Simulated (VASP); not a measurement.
```
BaO
1.0
    0.00000     2.78215     2.78215
    2.78215     0.00000     2.78215
    2.78215     2.78215     0.00000
Ba O
1 1
Direct
  0.00000   0.00000   0.00000
  0.50000   0.50000   0.50000
```

Level of theory: MS2 meta-GGA, VASP's PBE PAW potentials (set 64) (plane waves; VASP). Settings: 520 eV cut-off, 9×9×9 Γ-centred mesh, tetrahedra with Blöchl corrections, potentials Ba_sv O.

Unless said otherwise, spin-orbit coupling is left out, though it shifts the bands of the heavy elements here.

Task: Give the energies of bands 6 to 11 at the high-symmetry points, in eV from the valence-band maximum.

Result: 
```json
[
 {"band": "6", "Γ": "-0.31", "X": "-0.14", "U": "-0.88", "L": "-1.90", "W": "-1.25"},
 {"band": "7", "Γ": "-0.31", "X": "-0.14", "U": "-0.69", "L": "-1.40", "W": "-0.20"},
 {"band": "8", "Γ": "-0.31", "X": "0.00", "U": "-0.14", "L": "-1.40", "W": "-0.20"},
 {"band": "9", "Γ": "3.79", "X": "2.14", "U": "3.57", "L": "5.08", "W": "4.76"},
 {"band": "10", "Γ": "4.90", "X": "6.30", "U": "6.69", "L": "7.37", "W": "4.76"},
 {"band": "11", "Γ": "4.90", "X": "9.30", "U": "7.31", "L": "7.37", "W": "7.17"}
]
```

The gap is direct, 2.14 eV, from the valence maximum at X to the conduction minimum at X.

Measured: gap 4.40 eV (computed value off by -2.26 eV), as given by Abedi et al., (2022), arXiv:2211.14644.

The compound is BaO in the rock salt structure. It was relaxed first.
